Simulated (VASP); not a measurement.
ScF3, 4 atoms in the cell. The typed cell holds 4 atoms: a = 3.870 Å, b = 3.870 Å, c = 4.073 Å, α = 104.50°, β = 104.50°, γ = 106.73°. The cell comes from a database or a generator and needn't be the stable form of this composition. The cell isn't the ideal one: atoms moved at random, drawn with an rms of 0.05 Å.

- Program: VASP 6.6.1
- Task: single point
- Functional: PBE
- Potentials or basis: VASP PAW PBE potentials, release 64 (Sc_sv, F)
- Cutoff: 520 eV
- k mesh: 8 × 8 × 7
- Occupations: fermi-dirac, width 0.05 eV
- Spin: no spin polarisation
- Further INCAR settings: ALGO = Normal; EDIFF = 1e-07; NBANDS = 24

Potentials or basis: VASP PAW PBE potentials, release 64 (Sc_sv, F).

The run is started by

```bash
$ cat potpaw_PBE.64/Sc_sv/POTCAR potpaw_PBE.64/F/POTCAR > POTCAR
$ mpirun -np 1 vasp_std > vasp.out
```

Hardware: 1 thread of Intel(R) Xeon(R) 6975P-C (Granite Rapids), with other jobs on the host.

Task: How long does it take, and how much memory?

Result: It took 3.1 min on 1 thread of Intel(R) Xeon(R) 6975P-C (Granite Rapids), with other jobs on the host, peak memory 0.34 GiB. Counts: scf iterations 16, k points 226.
